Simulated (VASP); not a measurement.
# MoRu3 (P6_3/mmc) in VASP: further runs

MoRu3 is run at these levels: r2SCAN; tasks: single point.

All numbers are computed with VASP 6.6.1; they aren't measurements. Logs are shortened: lines on timing, memory, paths and dates and some standing lists are left out, and cuts for length are marked.

## 1. The cell of the first run

It takes space group P6_3/mmc (No. 194, hexagonal). Conventional cell: a = 5.520 Å, b = 5.520 Å, c = 4.363 Å, α = 90.00°, β = 90.00°, γ = 120.00°. Mo (site symmetry -6m2) has 12 Ru at 2.70 to 2.76 Å within 3.6 Å. Ru (site symmetry mm2) has 8 Ru at 2.70 to 2.76 Å and 4 Mo at 2.70 to 2.76 Å within 3.6 Å.

## 2. Single point, r2SCAN (14.39 Å³/atom)

Input file POSCAR:

```
MoRu3
1.0
    5.5198894962      0.0000000000      0.0000000000
   -2.7599447481      4.7803645298      0.0000000000
    0.0000000000      0.0000000000      4.3634309891
Mo Ru
2 6
Direct
    0.6666666667      0.3333333333      0.2500000000
    0.3333333333      0.6666666667      0.7500000000
    0.8333367792      0.1666632208      0.7500000000
    0.3333264416      0.1666632208      0.7500000000
    0.8333367792      0.6666735584      0.7500000000
    0.1666632208      0.8333367792      0.2500000000
    0.6666735584      0.8333367792      0.2500000000
    0.1666632208      0.3333264416      0.2500000000
```

Input file INCAR.step1:

```
SYSTEM = MoRu3
PREC = Accurate
ENCUT = 520
ISMEAR = 0
SIGMA = 0.1
LREAL = .FALSE.
LASPH = .TRUE.
NELM = 100
NBANDS = 66
GGA = PE
ALGO = Normal
EDIFF = 1E-4
LWAVE = .TRUE.
LCHARG = .FALSE.
```

Input file INCAR.step2:

```
SYSTEM = MoRu3
PREC = Accurate
ENCUT = 520
EDIFF = 1E-6
ISMEAR = 0
SIGMA = 0.1
LREAL = .FALSE.
LASPH = .TRUE.
NELM = 100
ALGO = Normal
ISIF = 2
LWAVE = .FALSE.
LCHARG = .FALSE.
METAGGA = R2SCAN
LMIXTAU = .TRUE.
NBANDS = 66
ISTART = 1
```

Input file KPOINTS:

```
Automatic mesh
0
G
  6 6 8
  0 0 0
```

Potentials or basis: VASP PAW PBE potentials, release 64 (Mo_sv, Ru_pv).

The run is started by

```sh
$ cat potpaw_PBE.64/Mo_sv/POTCAR potpaw_PBE.64/Ru_pv/POTCAR > POTCAR
$ cp INCAR.step1 INCAR
$ mpirun -np 1 vasp_std > vasp.out
$ cp INCAR.step2 INCAR
$ mpirun -np 1 vasp_std > vasp.out
```

OUTCAR:

```text
SYSTEM = MoRu3
   PREC = Accurate
   ENCUT = 520
   EDIFF = 1E-6
   ISMEAR = 0
   LREAL = .FALSE.
   LASPH = .TRUE.
   NELM = 100
   ISIF = 2
   METAGGA = R2SCAN
   ISTART = 1

 ion  position               nearest neighbor table
   1  0.667  0.333  0.250-   3 2.70   3 2.70   4 2.70   4 2.70   5 2.70   5 2.70   8 2.76   7 2.76
                             6 2.76   6 2.76   8 2.76   7 2.76
   2  0.333  0.667  0.750-   6 2.70   6 2.70   7 2.70   7 2.70   8 2.70   8 2.70   5 2.76   4 2.76
                             3 2.76   3 2.76   5 2.76   4 2.76
   3  0.833  0.167  0.750-   8 2.70   8 2.70   7 2.70   7 2.70   1 2.70   1 2.70   4 2.76   5 2.76
                             2 2.76   2 2.76   4 2.76   5 2.76
   4  0.333  0.167  0.750-   8 2.70   8 2.70   6 2.70   6 2.70   1 2.70   1 2.70   3 2.76   5 2.76
                             2 2.76   2 2.76   3 2.76   5 2.76
   5  0.833  0.667  0.750-   6 2.70   6 2.70   7 2.70   7 2.70   1 2.70   1 2.70   4 2.76   3 2.76
                             2 2.76   2 2.76   3 2.76   4 2.76
   6  0.167  0.833  0.250-   5 2.70   5 2.70   4 2.70   4 2.70   2 2.70   2 2.70   7 2.76   8 2.76
                             1 2.76   1 2.76   7 2.76   8 2.76
   7  0.667  0.833  0.250-   5 2.70   5 2.70   3 2.70   3 2.70   2 2.70   2 2.70   6 2.76   8 2.76
                             1 2.76   1 2.76   6 2.76   8 2.76
   8  0.167  0.333  0.250-   3 2.70   3 2.70   4 2.70   4 2.70   2 2.70   2 2.70   7 2.76   6 2.76
                             1 2.76   1 2.76   6 2.76   7 2.76

  LATTYP: Found a hexagonal cell.
 ALAT       =     5.5198894962
 C/A-ratio  =     0.7904924532

  Lattice vectors:

 A1 = (   5.5198894962,   0.0000000000,   0.0000000000)
 A2 = (  -2.7599447481,   4.7803645298,   0.0000000000)
 A3 = (   0.0000000000,   0.0000000000,   4.3634309891)

Analysis of symmetry for initial positions (statically):
=====================================================================
 Subroutine PRICEL returns:
 Original cell was already a primitive cell.

 Routine SETGRP: Setting up the symmetry group for a
 hexagonal supercell.

 Subroutine GETGRP returns: Found 24 space group operations
 (whereof 12 operations were pure point group operations)
 out of a pool of 24 trial point group operations.

The static configuration has the point symmetry D_3d.
 The point group associated with its full space group is D_6h.

Analysis of symmetry for dynamics (positions and initial velocities):
=====================================================================
 Subroutine PRICEL returns:
 Original cell was already a primitive cell.

[... 127 lines left out ...]
   ISYM   =      2    0-nonsym 1-usesym 2-fastsym
   POTIM  = 0.5000    time-step for ionic-motion
   TEBEG  =    0.0;   TEEND  =   0.0 temperature during run
   PSTRESS=    0.0 pullay stress
   NELECT =     112.0000    total number of electrons
   NUPDOWN=      -1.0000    fix difference up-down
   EMIN   =  10.00;   EMAX   =-10.00  energy-range for DOS
   EFERMI =   0.00;   METHOD = LEGACY
   ISMEAR =     0;   SIGMA  =   0.10  broadening in eV -4-tet -1-fermi 0-gaus
   EFERMI_NEDOS =   21; number of points for ismear=-14 and -15
   IALGO  =     38    algorithm
   IMIX   =      4    mixing-type and parameters
     AMIX     =   0.40;   BMIX     =  1.00
     AMIX_MAG =   1.60;   BMIX_MAG =  1.00
  volume/ion in A,a.u.               =      14.39        97.12
  Fermi-wavevector in a.u.,A,eV,Ry     =   1.622088  3.065301 35.799222  2.631169
  Thomas-Fermi vector in A             =   2.715758
   LORBIT       =      0    0 simple, 1 ext, 2 COOP (PROOUT), +10 PAW based schemes
   METAGGA = R2SCAN    functional components
   LHFCALC =     F    Hartree Fock is set to
   AEXX    =    0.0000 exact exchange contribution
   IVDW    =     0    specifies the selected vdW correction
   LEPSILON=     F    determine dielectric tensor
   LRPA    =     F    only Hartree local field effects (RPA)
 non-spin polarized calculation
 Gauss-broadening in eV      SIGMA  =   0.10
  energy-cutoff  :      520.00
  volume of cell :      115.14
 maximum number of plane-waves:      3130
 NGX is ok and might be reduce to    42
   NGX = 21   NGY = 21   NGZ = 17

 number of electron     112.0000050 magnetization

 Free energy of the ion-electron system (eV)
  ---------------------------------------------------
  ext. energy  EPLUGINS =         0.00000000
  ---------------------------------------------------
  free energy    TOTEN  =      -205.09332012 eV

  energy without entropy =     -205.05378136  energy(sigma->0) =     -205.07355074

 E-fermi :  11.9865     XC(G=0): -15.0393

 val. band max:       11.9843197071   @ k =   0.1667   0.1667   0.3750
 cond. band min:      11.9867565766   @ k =   0.3333   0.3333   0.2500
 fundamental gap:      0.0024368696
 Fermi energy:        11.9865319689

 k-point     1 :       0.0000    0.0000    0.0000
  band No.  band energies     occupation
      1     -50.8319      2.00000
      2     -50.8290      2.00000
      3     -32.3639      2.00000
      4     -32.3624      2.00000
      5     -32.1942      2.00000
      6     -32.1266      2.00000
[... 1645 lines left out ...]
     65      14.1945      0.00000
     66      14.1990      0.00000

 [... further k-points ...]

------------------------ aborting loop because EDIFF is reached ----------------------------------------

  FORCE on cell =-STRESS in cart. coord.  units (eV):
  Direction    XX          YY          ZZ          XY          YZ          ZX
  --------------------------------------------------------------------------------------
  -------------------------------------------------------------------------------------
  Total       -5.4807895     -5.4807895     -5.3733853      0.0000000      0.0000000      0.0000000
  in kB      -76.2665667    -76.2665667    -74.7720095      0.0000000      0.0000000      0.0000000
  external PRESSURE =     -75.7683810 kB  Pullay stress =       0.0000000 kB

 VOLUME and BASIS-vectors are now :
 -----------------------------------------------------------------------------
  energy-cutoff  :      520.00
  volume of cell :      115.14
      direct lattice vectors                 reciprocal lattice vectors
     5.519889496  0.000000000  0.000000000     0.181163047  0.104594534  0.000000000
    -2.759944748  4.780364530  0.000000000     0.000000000  0.209189068  0.000000000
     0.000000000  0.000000000  4.363430989     0.000000000  0.000000000  0.229177453

 POSITION                                       TOTAL-FORCE (eV/Angst)
 -----------------------------------------------------------------------------------
      2.75994      1.59345      1.09086         0.000000     -0.000000      0.000000
     -0.00000      3.18691      3.27257        -0.000000      0.000000      0.000000
      4.13995      0.79671      3.27257         0.003473     -0.002005      0.000000
      1.37994      0.79671      3.27257        -0.003473     -0.002005     -0.000000
      2.75994      3.18694      3.27257        -0.000000      0.004010      0.000000
     -1.38000      3.98365      1.09086        -0.003473      0.002005      0.000000
      1.38000      3.98365      1.09086         0.003473      0.002005      0.000000
     -0.00000      1.59342      1.09086         0.000000     -0.004010      0.000000
 -----------------------------------------------------------------------------------
    total drift:                               -0.000001      0.000001     -0.000000

  FREE ENERGIE OF THE ION-ELECTRON SYSTEM (eV)
  ---------------------------------------------------
  free  energy   TOTEN  =      -205.0933201163 eV

  energy  without entropy=     -205.0537813573  energy(sigma->0) =     -205.07355074
```

OSZICAR.step1:

```text
N       E                     dE             d eps       ncg     rms          rms(c)
DAV:   1     0.149102305406E+04    0.14910E+04   -0.68020E+04  4700   0.187E+03
DAV:   2    -0.177170237272E+02   -0.15087E+04   -0.14681E+04  4844   0.594E+02
DAV:   3    -0.811755107893E+02   -0.63458E+02   -0.59943E+02  5854   0.117E+02
DAV:   4    -0.830011852621E+02   -0.18257E+01   -0.17854E+01  5416   0.164E+01
DAV:   5    -0.830526195694E+02   -0.51434E-01   -0.51339E-01  5812   0.252E+00    0.350E+01
DAV:   6    -0.782238979188E+02    0.48287E+01   -0.14970E+01  4982   0.200E+01    0.900E+00
DAV:   7    -0.782317366936E+02   -0.78388E-02   -0.49750E+00  5702   0.740E+00    0.622E+00
DAV:   8    -0.777445729308E+02    0.48716E+00   -0.22151E+00  5996   0.560E+00    0.168E+00
DAV:   9    -0.777262249996E+02    0.18348E-01   -0.66427E-02  5392   0.137E+00    0.327E-01
DAV:  10    -0.777260645182E+02    0.16048E-03   -0.41356E-03  5416   0.266E-01    0.951E-02
DAV:  11    -0.777261483896E+02   -0.83871E-04   -0.23952E-04  3952   0.638E-02
   1 F= -.77726148E+02 E0= -.77705755E+02  d E =-.407873E-01
```

Run time: 12 min. Hardware: 1 thread of Intel Xeon 8259CL, shared host; peak memory 0.37 GiB.

Results:

- Free energy: -205.0933 eV
- Pressure: -7.6 GPa
- Largest force: 0.004 eV/Å
- Band gap on the k mesh: zero (bands 56 and 57 overlap by 1.89 eV)

Forces on the atoms (eV/Å):
```
Mo   0.000  0.000  0.000
Mo   0.000  0.000  0.000
Ru   0.003 -0.002  0.000
Ru  -0.003 -0.002  0.000
Ru   0.000  0.004  0.000
Ru  -0.003  0.002  0.000
Ru   0.003  0.002  0.000
Ru   0.000 -0.004  0.000
```

Stress tensor (GPa, compression positive):
```
-7.63  0.00  0.00
 0.00 -7.63  0.00
 0.00  0.00 -7.48
```

Caveat: the cell stands under tension; the PAW data sets were made with another functional, which shifts forces and pressure a little.

## 3. Single point, r2SCAN (14.81 Å³/atom)

This run uses another cell than the first one, of 14.81 Å³/atom.

Input file POSCAR:

```
MoRu3
1.0
    5.5755652182      0.0000000000      0.0000000000
   -2.7877826091      4.8285811195      0.0000000000
    0.0000000000      0.0000000000      4.4012873037
Mo Ru
2 6
Direct
    0.6666666667      0.3333333333      0.2500000000
    0.3333333333      0.6666666667      0.7500000000
    0.8332169080      0.1667830920      0.7500000000
    0.3335661841      0.1667830920      0.7500000000
    0.8332169080      0.6664338159      0.7500000000
    0.1667830920      0.8332169080      0.2500000000
    0.6664338159      0.8332169080      0.2500000000
    0.1667830920      0.3335661841      0.2500000000
```

Input file INCAR.step1:

```
SYSTEM = MoRu3
  PREC = Accurate
  ENCUT = 520
  ISMEAR = 0
  SIGMA = 0.1
  LREAL = .FALSE.
  LASPH = .TRUE.
  NELM = 100
  NBANDS = 66
  GGA = PE
  ALGO = Normal
  EDIFF = 1E-4
  LWAVE = .TRUE.
  LCHARG = .FALSE.
```

Input file INCAR.step2:

```
SYSTEM = MoRu3
  PREC = Accurate
  ENCUT = 520
  EDIFF = 1E-6
  ISMEAR = 0
  SIGMA = 0.1
  LREAL = .FALSE.
  LASPH = .TRUE.
  NELM = 100
  ALGO = Normal
  ISIF = 2
  LWAVE = .FALSE.
  LCHARG = .TRUE.
  METAGGA = R2SCAN
  LMIXTAU = .TRUE.
  LELF = .TRUE.
  LVHAR = .TRUE.
  NBANDS = 66
  ISTART = 1
```

KPOINTS is that of step 2.

Potentials or basis: VASP PAW PBE potentials, release 64 (Mo_sv, Ru_pv).

The run is started by

```sh
$ cat potpaw_PBE.64/Mo_sv/POTCAR potpaw_PBE.64/Ru_pv/POTCAR > POTCAR
$ cp INCAR.step1 INCAR
$ mpirun -np 1 vasp_std > vasp.out
$ cp INCAR.step2 INCAR
$ mpirun -np 1 vasp_std > vasp.out
```

Wall time 16 min (1 thread of Intel Xeon Platinum 8488C (Sapphire Rapids), shared host); peak memory 0.38 GiB.

It converged, with:

| Item | Value |
| --- | --- |
| Free energy | -204.8545 eV |
| Pressure | -15.2 GPa |
| Largest force | 0.006 eV/Å |
| Band gap on the k mesh | zero (bands 56 and 57 overlap by 1.82 eV) |

Forces in eV/Å, atoms in the order of the input:
```
Mo   0.000  0.000  0.000
Mo   0.000  0.000  0.000
Ru   0.005 -0.003  0.000
Ru  -0.005 -0.003  0.000
Ru   0.000  0.006  0.000
Ru  -0.005  0.003  0.000
Ru   0.005  0.003  0.000
Ru   0.000 -0.006  0.000
```

Stress tensor (GPa, compression positive):
```
-15.21   0.00   0.00
  0.00 -15.21   0.00
  0.00   0.00 -15.08
```

Levels at points of the mesh, in eV from the Fermi level:
```tsv
k point	band 53	band 54	band 55	band 56	band 57	band 58	band 59	band 60
(0.00, 0.00, 0.00)	-0.93	-0.75	-0.75	-0.33	1.58	1.66	1.96	2.05
(0.50, 0.00, 0.00)	-0.99	-0.53	-0.52	-0.26	-0.17	0.26	0.60	0.66
(0.00, 0.00, 0.50)	0.75	0.75	0.75	0.75	1.49	1.49	1.51	1.51
(0.50, 0.00, 0.50)	-1.06	-1.06	-0.57	-0.57	-0.42	-0.42	1.00	1.00
```

Caveat: the cell stands under tension; the PAW data sets were made with another functional, which shifts forces and pressure a little.
